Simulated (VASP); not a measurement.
# Fe2B (I-42m) in VASP: single point with r2SCAN

Aim: the single point of Fe2B with r2SCAN.

All numbers are computed with VASP 6.6.1; they aren't measurements. Logs are shortened: lines on timing, memory, paths and dates and some standing lists are left out, and cuts for length are marked.

**1. The cell of the first run**

The structure is tetragonal, space group I-42m (No. 121). The conventional cell has a = 5.098 Å, b = 5.098 Å, c = 4.240 Å, α = 90.00°, β = 90.00°, γ = 90.00°. Within 2.0 Å of Fe (site symmetry m) lie 2 B at 1.47 to 1.75 Å. Within 2.0 Å of B (site symmetry -42m) lie 4 Fe at 1.47 Å. B (site symmetry -42m) has 4 Fe at 1.75 Å and 2 B at 2.12 Å within 2.3 Å.

**2. Single point, r2SCAN, collinear spin, ferromagnetic start**

Input file POSCAR:

```
Fe2B
1.0
   -2.5490000000      2.5490000000      2.1200000000
    2.5490000000     -2.5490000000      2.1200000000
    2.5490000000      2.5490000000     -2.1200000000
Fe B
4 2
Direct
    0.3667000000      0.3667000000      0.3334000000
    0.6333000000      0.9667000000      0.0000000000
    0.0333000000      0.0333000000      0.6666000000
    0.9667000000      0.6333000000      0.0000000000
    0.0000000000      0.0000000000      0.0000000000
    0.5000000000      0.5000000000      0.0000000000
```

Input file INCAR.step1:

```
  PREC = Accurate
  ENCUT = 660
  ISMEAR = 0
  SIGMA = 0.05
  LREAL = False
  LASPH = True
  NELM = 200
  ISPIN = 2
  MAGMOM = 1.34 1.34 1.34 1.34 -0.07 -0.1
  LMAXMIX = 4
  NELECT = 38.2
  NBANDS = 32
  GGA = PE
  ALGO = Normal
  EDIFF = 1E-5
  LWAVE = True
  LCHARG = False
  GGA_COMPAT = False
```

Input file INCAR.step2:

```
  PREC = Accurate
  ENCUT = 660
  EDIFF = 1E-6
  ISMEAR = 0
  SIGMA = 0.05
  LREAL = False
  LASPH = True
  NELM = 200
  ALGO = Normal
  ISIF = 2
  LWAVE = False
  LCHARG = False
  ISPIN = 2
  MAGMOM = 1.34 1.34 1.34 1.34 -0.07 -0.1
  LORBIT = 11
  LMAXMIX = 4
  METAGGA = R2SCAN
  LMIXTAU = True
  NELECT = 38.2
  NBANDS = 32
  ISTART = 1
  GGA_COMPAT = False
```

Input file KPOINTS:

```
regular mesh
0
Gamma
  10 10 10
```

Potentials or basis: VASP PAW PBE potentials, release 64 (Fe, B).

Started as:

```console
> cat potpaw_PBE.64/Fe/POTCAR potpaw_PBE.64/B/POTCAR > POTCAR
> cp INCAR.step1 INCAR
> mpirun -np 1 vasp_std > vasp.out
> cp INCAR.step2 INCAR
> mpirun -np 1 vasp_std > vasp.out
```

OUTCAR:

```text
PREC = Accurate
   ENCUT = 660
   EDIFF = 1E-6
   ISMEAR = 0
   LREAL = False
   LASPH = True
   NELM = 200
   ISIF = 2
   ISPIN = 2
   LORBIT = 11
   METAGGA = R2SCAN
   NELECT = 38.2
   ISTART = 1

 ion  position               nearest neighbor table
   1  0.367  0.367  0.333-   5 1.47   6 1.75   4 2.40   2 2.40   3 2.40   3 2.44   3 2.44   6 2.55
                             4 2.72   2 2.72   2 2.72   4 2.72   2 3.06   4 3.06
   2  0.633  0.967  0.000-   5 1.47   6 1.75   3 2.40   1 2.40   4 2.40   4 2.44   4 2.44   6 2.55
                             1 2.72   3 2.72   1 2.72   3 2.72   1 3.06   3 3.06
   3  0.033  0.033  0.667-   5 1.47   6 1.75   2 2.40   4 2.40   1 2.40   1 2.44   1 2.44   6 2.55
                             2 2.72   4 2.72   2 2.72   4 2.72   2 3.06   4 3.06
   4  0.967  0.633  0.000-   5 1.47   6 1.75   3 2.40   1 2.40   2 2.40   2 2.44   2 2.44   6 2.55
                             1 2.72   3 2.72   1 2.72   3 2.72   1 3.06   3 3.06
   5  0.000  0.000  0.000-   3 1.47   1 1.47   2 1.47   4 1.47   6 2.12   6 2.12
   6  0.500  0.500  0.000-   1 1.75   3 1.75   2 1.75   4 1.75   5 2.12   5 2.12   4 2.55   2 2.55
                             3 2.55   1 2.55

  LATTYP: Found a body centered tetragonal cell.
 ALAT       =     5.0980000000
 C/A-ratio  =     0.8316987054

  Lattice vectors:

 A1 = (  -2.5490000000,   2.5490000000,   2.1200000000)
 A2 = (   2.5490000000,  -2.5490000000,   2.1200000000)
 A3 = (   2.5490000000,   2.5490000000,  -2.1200000000)

Analysis of symmetry for initial positions (statically):
=====================================================================
 Subroutine PRICEL returns:
 Original cell was already a primitive cell.

 Routine SETGRP: Setting up the symmetry group for a
 body centered tetragonal supercell.

 Subroutine GETGRP returns: Found  8 space group operations
 (whereof  8 operations were pure point group operations)
 out of a pool of 16 trial point group operations.

The static configuration has the point symmetry D_2d.

Analysis of symmetry for dynamics (positions and initial velocities):
=====================================================================
 Subroutine PRICEL returns:
 Original cell was already a primitive cell.

 Routine SETGRP: Setting up the symmetry group for a
 body centered tetragonal supercell.

 Subroutine GETGRP returns: Found  8 space group operations
 (whereof  8 operations were pure point group operations)
 out of a pool of 16 trial point group operations.

The dynamic configuration has the point symmetry D_2d.

Analysis of structural, dynamic, and magnetic symmetry:
=====================================================================
 Subroutine PRICEL returns:
 Original cell was already a primitive cell.

 Routine SETGRP: Setting up the symmetry group for a
 body centered tetragonal supercell.

 Subroutine GETGRP returns: Found  8 space group operations
 (whereof  8 operations were pure point group operations)
 out of a pool of 16 trial point group operations.

The overall configuration has the point symmetry D_2d.

 Subroutine INISYM returns: Found  8 space group operations
 (whereof  8 operations are pure point group operations),
 and found     1 'primitive' translations

----------------------------------------------------------------------------------------

                                     Primitive cell

  volume of cell :      55.0980

  direct lattice vectors                    reciprocal lattice vectors
    -2.549000000  2.549000000  2.120000000     0.000000000  0.196155355  0.235849057
     2.549000000 -2.549000000  2.120000000     0.196155355  0.000000000  0.235849057
     2.549000000  2.549000000 -2.120000000     0.196155355  0.196155355  0.000000000

  length of vectors
     4.182009326  4.182009326  4.182009326     0.306760005  0.306760005  0.277405563

  position of ions in fractional coordinates (direct lattice)
     0.366700000  0.366700000  0.333400000
     0.633300000  0.966700000  0.000000000
     0.033300000  0.033300000  0.666600000
     0.966700000  0.633300000  0.000000000
     0.000000000  0.000000000  0.000000000
     0.500000000  0.500000000  0.000000000

  ion indices of the primitive-cell ions
   primitive index   ion index
                 1           1
                 2           2
                 3           3
                 4           4
                 5           5
                 6           6
[... 55 lines left out ...]
   number of dos      NEDOS =    301   number of ions     NIONS =      6
   total plane-waves  NPLWV =  46656
   dimension x,y,z NGX =    36 NGY =   36 NGZ =   36
   dimension x,y,z NGXF=    72 NGYF=   72 NGZF=   72
   ions per type =               4   2
   NGX,Y,Z   is equivalent  to a cutoff of  14.31, 14.31, 14.31 a.u.
   NGXF,Y,Z  is equivalent  to a cutoff of  28.62, 28.62, 28.62 a.u.
 SYSTEM =  unknown system
   PREC   = accura    normal or accurate (medium, high low for compatibility)
   ISTART =      1    job   : 0-new  1-cont  2-samecut
   ICHARG =      0    charge: 1-file 2-atom 10-const
   ISPIN  =      2    spin polarized calculation?
   LNONCOLLINEAR =      F non collinear calculations
   LSORBIT =      F    spin-orbit coupling
   LASPH  =      T    aspherical Exc in radial PAW
   ENCUT  =  660.0 eV  48.51 Ry    6.96 a.u.   8.76  8.76  8.76*2*pi/ulx,y,z
   NELM   =    200;   NELMIN=  2; NELMDL=  0     # of ELM steps
   EDIFF  = 0.1E-05   stopping-criterion for ELM
   LREAL  =      F    real-space projection
   EDIFFG = 0.1E-04   stopping-criterion for IOM
   NSW    =      0    number of steps for IOM
   IBRION =     -1    ionic relax: 0-MD 1-quasi-New 2-CG
   NFREE  =      0    steps in history (QN), initial steepest desc. (CG)
   ISIF   =      2    stress and relaxation
   ISYM   =      2    0-nonsym 1-usesym 2-fastsym
   POTIM  = 0.5000    time-step for ionic-motion
   TEBEG  =    0.0;   TEEND  =   0.0 temperature during run
   PSTRESS=    0.0 pullay stress
   NELECT =      38.2000    total number of electrons
   NUPDOWN=      -1.0000    fix difference up-down
   EMIN   =  10.00;   EMAX   =-10.00  energy-range for DOS
   EFERMI =   0.00;   METHOD = LEGACY
   ISMEAR =     0;   SIGMA  =   0.05  broadening in eV -4-tet -1-fermi 0-gaus
   EFERMI_NEDOS =   21; number of points for ismear=-14 and -15
   IALGO  =     38    algorithm
   IMIX   =      4    mixing-type and parameters
     AMIX     =   0.40;   BMIX     =  1.00
     AMIX_MAG =   1.60;   BMIX_MAG =  1.00
  volume/ion in A,a.u.               =       9.18        61.97
  Fermi-wavevector in a.u.,A,eV,Ry     =   1.448941  2.738102 28.564490  2.099431
  Thomas-Fermi vector in A             =   2.566725
   LORBIT       =     11    0 simple, 1 ext, 2 COOP (PROOUT), +10 PAW based schemes
   METAGGA = R2SCAN    functional components
   LHFCALC =     F    Hartree Fock is set to
   AEXX    =    0.0000 exact exchange contribution
   IVDW    =     0    specifies the selected vdW correction
   LEPSILON=     F    determine dielectric tensor
   LRPA    =     F    only Hartree local field effects (RPA)
 spin polarized calculation
 Gauss-broadening in eV      SIGMA  =   0.05
  energy-cutoff  :      660.00
  volume of cell :       55.10
 maximum number of plane-waves:      2138
   NGX = 17   NGY = 17   NGZ = 17

 number of electron      38.2000000 magnetization       6.0891047

 Free energy of the ion-electron system (eV)
  ---------------------------------------------------
  ext. energy  EPLUGINS =         0.00000000
  ---------------------------------------------------
  free energy    TOTEN  =       -54.31287970 eV

  energy without entropy =      -54.30728796  energy(sigma->0) =      -54.31008383

 E-fermi :   6.6062     XC(G=0): -13.8694

 val. band max:        6.6046687912   @ k =  -0.3000   0.4000   0.2000
 cond. band min:       6.6087939793   @ k =   0.3000   0.3000   0.2000
 fundamental gap:      0.0041251881
 Fermi energy:         6.6062470185

 spin component 1

 k-point     1 :       0.0000    0.0000    0.0000
  band No.  band energies     occupation
      1      -5.6852      1.00000
      2      -1.3294      1.00000
      3      -0.8484      1.00000
      4      -0.1132      1.00000
      5      -0.1132      1.00000
      6       1.6302      1.00000
[... 805 lines left out ...]
     30      16.0179      0.00000
     31      17.7761      0.00000

 [... further k-points ...]

 spin component 2

 k-point     1 :       0.0000    0.0000    0.0000
  band No.  band energies     occupation
      1      -5.8821      1.00000
      2      -1.0414      1.00000
      3      -0.2484      1.00000
      4       0.8236      1.00000
      5       0.8237      1.00000
      6       2.4330      1.00000
[... 805 lines left out ...]
     30      16.6931      0.00000
     31      18.2681      0.00000

 [... further k-points ...]

 [bands above 31 left out]

------------------------ aborting loop because EDIFF is reached ----------------------------------------

  FORCE on cell =-STRESS in cart. coord.  units (eV):
  Direction    XX          YY          ZZ          XY          YZ          ZX
  --------------------------------------------------------------------------------------
  -------------------------------------------------------------------------------------
  Total       36.6308484     36.6308484     56.7096674      0.0000000      0.0000000      0.0000000
  in kB     1065.1776292   1065.1776292   1649.0436787      0.0000000      0.0000000      0.0000000
  external PRESSURE =    1259.7996457 kB  Pullay stress =       0.0000000 kB

 VOLUME and BASIS-vectors are now :
 -----------------------------------------------------------------------------
  energy-cutoff  :      660.00
  volume of cell :       55.10
      direct lattice vectors                 reciprocal lattice vectors
    -2.549000000  2.549000000  2.120000000     0.000000000  0.196155355  0.235849057
     2.549000000 -2.549000000  2.120000000     0.196155355  0.000000000  0.235849057
     2.549000000  2.549000000 -2.120000000     0.196155355  0.196155355  0.000000000

 POSITION                                       TOTAL-FORCE (eV/Angst)
 -----------------------------------------------------------------------------------
      0.84984      0.84984      0.84800        10.724328     10.724328      7.301114
      0.84984     -0.84984      3.39200        10.724328    -10.724328     -7.301114
      1.69916      1.69916     -1.27200       -10.724328    -10.724328      7.301114
     -0.84984      0.84984      3.39200       -10.724328     10.724328     -7.301114
      0.00000      0.00000      0.00000         0.000000     -0.000000     -0.000000
      0.00000      0.00000      2.12000         0.000000     -0.000000     -0.000000
 -----------------------------------------------------------------------------------
    total drift:                                0.000000      0.000000      0.000001

  FREE ENERGIE OF THE ION-ELECTRON SYSTEM (eV)
  ---------------------------------------------------
  free  energy   TOTEN  =       -54.3128797045 eV

  energy  without entropy=      -54.3072879572  energy(sigma->0) =      -54.31008383

 total charge

# of ion       s       p       d       tot
------------------------------------------
    1        0.594   0.771   6.943   8.308
    2        0.594   0.771   6.943   8.308
    3        0.594   0.771   6.943   8.308
    4        0.594   0.771   6.943   8.308
    5        1.056   1.974   0.000   3.031
    6        0.862   1.413   0.000   2.275
--------------------------------------------------
tot          4.296   6.470  27.770  38.537

 magnetization (x)

# of ion       s       p       d       tot
------------------------------------------
    1       -0.000  -0.046   1.635   1.589
    2       -0.000  -0.046   1.635   1.589
    3       -0.000  -0.046   1.635   1.589
    4       -0.000  -0.046   1.635   1.589
    5       -0.028  -0.126   0.000  -0.154
    6       -0.021  -0.126   0.000  -0.147
--------------------------------------------------
tot         -0.051  -0.437   6.541   6.054
```

Run time: 44 min. Hardware: 1 thread of Intel Xeon 8259CL, shared host; peak memory 0.51 GiB.

Results:

```yaml
Free_energy: -54.3129 eV
Largest_force: 16.832 eV/Å
Net_moment: 6.09 μB per cell
Site_moments: Fe +1.59; B -0.15 μB
```

Forces on the atoms (eV/Å):
```
Fe   10.724  10.724   7.301
Fe   10.724 -10.724  -7.301
Fe  -10.724 -10.724   7.301
Fe  -10.724  10.724  -7.301
B     0.000   0.000   0.000
B     0.000   0.000   0.000
```

Levels at points of the mesh, in eV from the Fermi level:
Spin up:
| k point | band 19 | band 20 | band 21 | band 22 | band 23 | band 24 | band 25 | band 26 |
| --- | --- | --- | --- | --- | --- | --- | --- | --- |
| (0.00, 0.00, 0.00) | -1.30 | -1.03 | -1.03 | 1.69 | 1.70 | 1.70 | 3.28 | 3.28 |
| (0.50, 0.00, 0.00) | -1.38 | -1.07 | -1.06 | -0.77 | 0.35 | 0.72 | 3.22 | 3.36 |
| (0.50, 0.50, 0.00) | -1.46 | -1.14 | -0.85 | -0.72 | 0.81 | 2.27 | 3.79 | 4.57 |
| (0.50, 0.50, 0.50) | -1.06 | -1.06 | -0.60 | 0.12 | 0.24 | 0.93 | 0.93 | 1.79 |
Spin down:
```csv
k point,band 13,band 14,band 15,band 16,band 17,band 18,band 19,band 20
"(0.00, 0.00, 0.00)",-1.47,-0.70,-0.48,-0.48,-0.25,0.80,1.21,1.21
"(0.50, 0.00, 0.00)",-1.24,-1.01,-0.96,-0.48,-0.02,0.79,1.32,1.43
"(0.50, 0.50, 0.00)",-1.21,-0.33,0.30,0.39,0.44,0.82,0.99,1.19
"(0.50, 0.50, 0.50)",-0.73,-0.73,-0.50,-0.06,-0.06,0.26,1.48,1.48
```

Caveat: the cell carries a net charge on a neutralising background, which shifts energy and pressure; the cell is charged against a uniform background, so pressure and absolute levels hang on convention; atoms lie so close that the PAW spheres overlap strongly, which falsifies energies and pressures; the PAW data sets were made with another functional, which shifts forces and pressure a little.
